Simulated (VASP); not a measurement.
# BaAlGeH (P3m1) in VASP: further runs, part 2 of 2

VASP 6.6.1. The steps go on from the part before.

## (3) Single point, PBEsol (strain +0.040 along x and y, +0.040 along z)

The input, INCAR:

```
SYSTEM = BaAlGeH
  PREC = Accurate
  ENCUT = 500
  EDIFF = 1E-6
  ISMEAR = 0
  SIGMA = 0.05
  LREAL = .FALSE.
  LASPH = .TRUE.
  NELM = 120
  ALGO = Normal
  ISIF = 2
  LWAVE = .FALSE.
  LCHARG = .FALSE.
  GGA = PS
  NBANDS = 22
  GGA_COMPAT = .FALSE.
```

The input, KPOINTS:

```
regular mesh
0
G
  6 6 6
  0 0 0
```

The input, POSCAR:

```
BaAlGeH
1.0
    4.5186327825      0.0000000000      0.0000000000
   -2.2593163913      3.9132507800      0.0000000000
    0.0000000000      0.0000000000      5.4247024000
Ba Al Ge H
1 1 1 1
Direct
    0.0000000000      0.0000000000      0.0000000000
    0.6666666667      0.3333333333      0.5395000000
    0.3333333333      0.6666666667      0.4551000000
    0.6666666667      0.3333333333      0.8703000000
```

Potentials or basis: VASP PAW PBE potentials, release 64 (Ba_sv, Al, Ge_d, H).

Started as:

```sh
> cat potpaw_PBE.64/Ba_sv/POTCAR potpaw_PBE.64/Al/POTCAR potpaw_PBE.64/Ge_d/POTCAR potpaw_PBE.64/H/POTCAR > POTCAR
> mpirun -np 1 vasp_std > vasp.out
```

Wall time 58 s (1 thread of Intel Xeon (Emerald Rapids), shared host); peak memory 0.27 GiB.

Results (log left out):

```
Free energy            : -16.3995 eV
Pressure               : -5.5 GPa
Largest force          : 0.166 eV/Å
Band gap on the k mesh : 0.76 eV (least direct gap 0.82 eV)
```

Forces on the atoms (eV/Å):
```
Ba   0.000  0.000  0.009
Al   0.000  0.000  0.166
Ge   0.000  0.000 -0.025
H    0.000  0.000 -0.150
```

Stress tensor (GPa, compression positive):
```
-5.82  0.00  0.00
 0.00 -5.82  0.00
 0.00  0.00 -4.80
```

Levels at points of the mesh, in eV from the valence-band top:
| k point | band 11 | band 12 | band 13 | band 14 | band 15 | band 16 | band 17 | band 18 |
| --- | --- | --- | --- | --- | --- | --- | --- | --- |
| (0.00, 0.00, 0.00) | -4.14 | -0.72 | -0.33 | -0.33 | 0.76 | 3.16 | 3.16 | 4.02 |
| (0.50, 0.00, 0.00) | -5.56 | -2.78 | -1.00 | -0.33 | 0.77 | 2.04 | 2.97 | 3.23 |
| (0.00, 0.00, 0.50) | -4.97 | -0.02 | 0.00 | 0.00 | 0.82 | 1.92 | 1.92 | 2.63 |
| (0.50, 0.00, 0.50) | -5.18 | -3.08 | -1.39 | -0.74 | 1.51 | 3.28 | 3.81 | 4.96 |

Caveat: the cell differs from its parent crystal (strain +0.040 along x and y, +0.040 along z); the cell stands under tension; the PAW data sets were made with another functional, which shifts forces and pressure a little; spin-orbit coupling is left out, which moves the levels of the heavy elements.

## (4) Single point, PBEsol (strain +0.080 along x and y, +0.000 along z)

The input, INCAR:

```
PREC = Accurate ; ENCUT = 500
EDIFF = 1E-6 ; ISMEAR = 0
SIGMA = 0.05 ; LREAL = False
LASPH = True ; NELM = 120
ALGO = Normal ; ISIF = 2
LWAVE = False ; LCHARG = False
GGA = PS ; NBANDS = 22
GGA_COMPAT = False
```

The input, KPOINTS:

```
Automatic mesh
0
Gamma
  6 6 6
```

The input, POSCAR:

```
BaAlGeH
1.0
    4.6924263510      0.0000000000      0.0000000000
   -2.3462131755      4.0637604254      0.0000000000
    0.0000000000      0.0000000000      5.2160600000
Ba Al Ge H
1 1 1 1
Direct
    0.0000000000      0.0000000000      0.0000000000
    0.6666666667      0.3333333333      0.5395000000
    0.3333333333      0.6666666667      0.4551000000
    0.6666666667      0.3333333333      0.8703000000
```

Started as:

```sh
> cat potpaw_PBE.64/Ba_sv/POTCAR potpaw_PBE.64/Al/POTCAR potpaw_PBE.64/Ge_d/POTCAR potpaw_PBE.64/H/POTCAR > POTCAR
> mpirun -np 1 vasp_std > vasp.out
```

Run time: 61 s. Hardware: 1 thread of Intel Xeon 8481C, shared host; peak memory 0.27 GiB.

Results (log left out):

```yaml
Free_energy: -16.1653 eV
Pressure: -6.7 GPa
Largest_force: 0.125 eV/Å
Band_gap_on_the_k_mesh: 0.43 eV (least direct gap 0.75 eV)
```

Forces on the atoms (eV/Å):
```
Ba   0.000  0.000  0.049
Al   0.000  0.000 -0.117
Ge   0.000  0.000 -0.056
H    0.000  0.000  0.125
```

Stress tensor (GPa, compression positive):
```
-8.40  0.00  0.00
 0.00 -8.40  0.00
 0.00  0.00 -3.17
```

Levels at points of the mesh, in eV from the valence-band top:
| k point | band 11 | band 12 | band 13 | band 14 | band 15 | band 16 | band 17 | band 18 |
| --- | --- | --- | --- | --- | --- | --- | --- | --- |
| (0.00, 0.00, 0.00) | -4.13 | -0.44 | -0.44 | -0.32 | 0.43 | 3.04 | 3.04 | 3.86 |
| (0.50, 0.00, 0.00) | -5.57 | -2.48 | -0.95 | -0.05 | 0.70 | 2.29 | 3.03 | 3.38 |
| (0.00, 0.00, 0.50) | -4.90 | -0.24 | -0.05 | -0.05 | 0.74 | 1.69 | 1.69 | 2.58 |
| (0.50, 0.00, 0.50) | -5.15 | -2.95 | -1.38 | -0.64 | 1.41 | 3.79 | 4.37 | 4.88 |

Caveat: the cell differs from its parent crystal (strain +0.080 along x and y, +0.000 along z); the stress differs along the axes, from -8 to -3 GPa; the PAW data sets were made with another functional, which shifts forces and pressure a little; spin-orbit coupling is left out, which moves the levels of the heavy elements. A k mesh can miss the band edges.

## (5) Single point, PBEsol (strain +0.080 along x and y, +0.080 along z)

The input, INCAR:

```
  ALGO = Normal
  EDIFF = 1E-6
  ENCUT = 500
  GGA = PS
  GGA_COMPAT = F
  ISIF = 2
  ISMEAR = 0
  LASPH = T
  LCHARG = F
  LREAL = F
  LWAVE = F
  NBANDS = 22
  NELM = 120
  PREC = Accurate
  SIGMA = 0.05
```

The input, KPOINTS:

```
k-points
0
Gamma
  6 6 6
```

Edit POSCAR of step 4 so:

```diff
@@ -4,3 +4,3 @@
    -2.3462131755      4.0637604254      0.0000000000
-    0.0000000000      0.0000000000      5.2160600000
+    0.0000000000      0.0000000000      5.6333448000
 Ba Al Ge H
```

Started as:

```sh
> cat potpaw_PBE.64/Ba_sv/POTCAR potpaw_PBE.64/Al/POTCAR potpaw_PBE.64/Ge_d/POTCAR potpaw_PBE.64/H/POTCAR > POTCAR
> mpirun -np 1 vasp_std > vasp.out
```

It took 50 s on 1 thread of Intel Xeon (Emerald Rapids), shared host; peak memory 0.28 GiB.

Results (log left out):

- Free energy: -15.9123 eV
- Pressure: -7.9 GPa
- Largest force: 0.376 eV/Å
- Band gap on the k mesh: 0.35 eV (least direct gap 0.44 eV)

Forces on the atoms (eV/Å):
```
Ba   0.000  0.000 -0.003
Al   0.000  0.000  0.376
Ge   0.000  0.000 -0.037
H    0.000  0.000 -0.336
```

Stress tensor (GPa, compression positive):
```
-8.43  0.00  0.00
 0.00 -8.43  0.00
 0.00  0.00 -6.74
```

Levels at points of the mesh, in eV from the valence-band top:
```tsv
k point	band 11	band 12	band 13	band 14	band 15	band 16	band 17	band 18
(0.00, 0.00, 0.00)	-4.08	-0.70	-0.28	-0.28	0.35	2.96	2.96	3.60
(0.50, 0.00, 0.00)	-5.35	-2.59	-0.93	-0.23	0.68	1.75	2.84	2.92
(0.00, 0.00, 0.50)	-4.75	-0.23	0.00	0.00	0.44	1.86	1.86	2.54
(0.50, 0.00, 0.50)	-5.05	-2.95	-1.25	-0.69	1.30	3.02	3.48	4.55
```

Caveat: the cell differs from its parent crystal (strain +0.080 along x and y, +0.080 along z); the cell stands under tension; the PAW data sets were made with another functional, which shifts forces and pressure a little; spin-orbit coupling is left out, which moves the levels of the heavy elements.

## (6) Single point, PBEsol (strain +0.040 along x and y, -0.080 along z)

The input, INCAR:

```
SYSTEM = BaAlGeH
PREC = Accurate
ENCUT = 500
EDIFF = 1E-6
ISMEAR = 0
SIGMA = 0.05
LREAL = .False.
LASPH = .True.
NELM = 120
ALGO = Normal
ISIF = 2
LWAVE = .False.
LCHARG = .False.
GGA = PS
NBANDS = 22
GGA_COMPAT = .False.
```

The input, KPOINTS:

```
regular mesh
0
Gamma
  6 6 6
  0 0 0
```

The input, POSCAR:

```
BaAlGeH
1.0
    4.5186327825      0.0000000000      0.0000000000
   -2.2593163913      3.9132507800      0.0000000000
    0.0000000000      0.0000000000      4.7987752000
Ba Al Ge H
1 1 1 1
Direct
    0.0000000000      0.0000000000      0.0000000000
    0.6666666667      0.3333333333      0.5395000000
    0.3333333333      0.6666666667      0.4551000000
    0.6666666667      0.3333333333      0.8703000000
```

Potentials or basis: VASP PAW PBE potentials, release 64 (Ba_sv, Al, Ge_d, H).

Started as:

```sh
> cat potpaw_PBE.64/Ba_sv/POTCAR potpaw_PBE.64/Al/POTCAR potpaw_PBE.64/Ge_d/POTCAR potpaw_PBE.64/H/POTCAR > POTCAR
> mpirun -np 1 vasp_std > vasp.out
```

Wall time 34 s (1 thread of Intel Xeon (Emerald Rapids), shared host); peak memory 0.25 GiB.

It converged, with:

```
Free energy            : -16.4323 eV
Pressure               : -1.1 GPa
Largest force          : 1.252 eV/Å
Band gap on the k mesh : 0.72 eV (least direct gap 0.92 eV)
```

Forces in eV/Å, atoms in the order of the input:
```
Ba   0.000  0.000  0.038
Al   0.000  0.000 -1.252
Ge   0.000  0.000 -0.007
H    0.000  0.000  1.221
```

Stress tensor (GPa, compression positive):
```
-4.23  0.00  0.00
 0.00 -4.23  0.00
 0.00  0.00  5.11
```

Levels at points of the mesh, in eV from the valence-band top:
| k point | band 10 | band 11 | band 12 | band 13 | band 14 | band 15 | band 16 | band 17 | band 18 | band 19 |
| --- | --- | --- | --- | --- | --- | --- | --- | --- | --- | --- |
| (0.00, 0.00, 0.00) | -9.03 | -4.29 | -0.74 | -0.74 | -0.19 | 0.72 | 3.22 | 3.22 | 4.35 | 4.38 |
| (0.50, 0.00, 0.00) | -7.36 | -5.97 | -2.68 | -1.07 | -0.16 | 0.79 | 2.95 | 3.21 | 3.87 | 5.21 |
| (0.00, 0.00, 0.50) | -7.98 | -5.30 | -0.20 | -0.20 | -0.07 | 1.13 | 1.49 | 1.49 | 2.53 | 2.53 |
| (0.50, 0.00, 0.50) | -7.73 | -5.37 | -3.16 | -1.74 | -0.72 | 1.70 | 4.64 | 5.33 | 5.35 | 5.90 |

Caveat: the cell differs from its parent crystal (strain +0.040 along x and y, -0.080 along z); the stress differs along the axes, from -4 to 5 GPa; the PAW data sets were made with another functional, which shifts forces and pressure a little; spin-orbit coupling is left out, which moves the levels of the heavy elements. A k mesh can miss the band edges.

## (7) The runs side by side

```csv
cell,gap on the mesh (eV),pressure (GPa),largest force (eV/Å)
"a = 4.345, b = 4.345, c = 5.425 Å, angles 90.0, 90.0, 120.0°, 4 atoms",0.76,-2.3,0.16
"a = 4.519, b = 4.519, c = 5.425 Å, angles 90.0, 90.0, 120.0°, 4 atoms",0.76,-5.5,0.17
"a = 4.692, b = 4.692, c = 5.216 Å, angles 90.0, 90.0, 120.0°, 4 atoms",0.43,-6.7,0.12
"a = 4.692, b = 4.692, c = 5.633 Å, angles 90.0, 90.0, 120.0°, 4 atoms",0.35,-7.9,0.38
"a = 4.519, b = 4.519, c = 4.799 Å, angles 90.0, 90.0, 120.0°, 4 atoms",0.72,-1.1,1.25
```

Alike in all rows: task single point; level PBEsol; potentials or basis VASP PAW PBE potentials, release 64 (Ba_sv, Al, Ge_d, H); no spin polarisation; k mesh 6 × 6 × 6; cutoff (eV) 500; smearing gaussian 0.05 eV.

Caveats: the PAW data sets were made with another functional, which shifts forces and pressure a little; spin-orbit coupling is left out, which moves the levels of the heavy elements; the cell stands under tension (at least some runs); the stress differs along the axes, from -8 to -3 GPa (at least some runs); the stress differs along the axes, from -4 to 5 GPa (at least some runs).

Absolute energies hang on the potentials; compare differences alone.
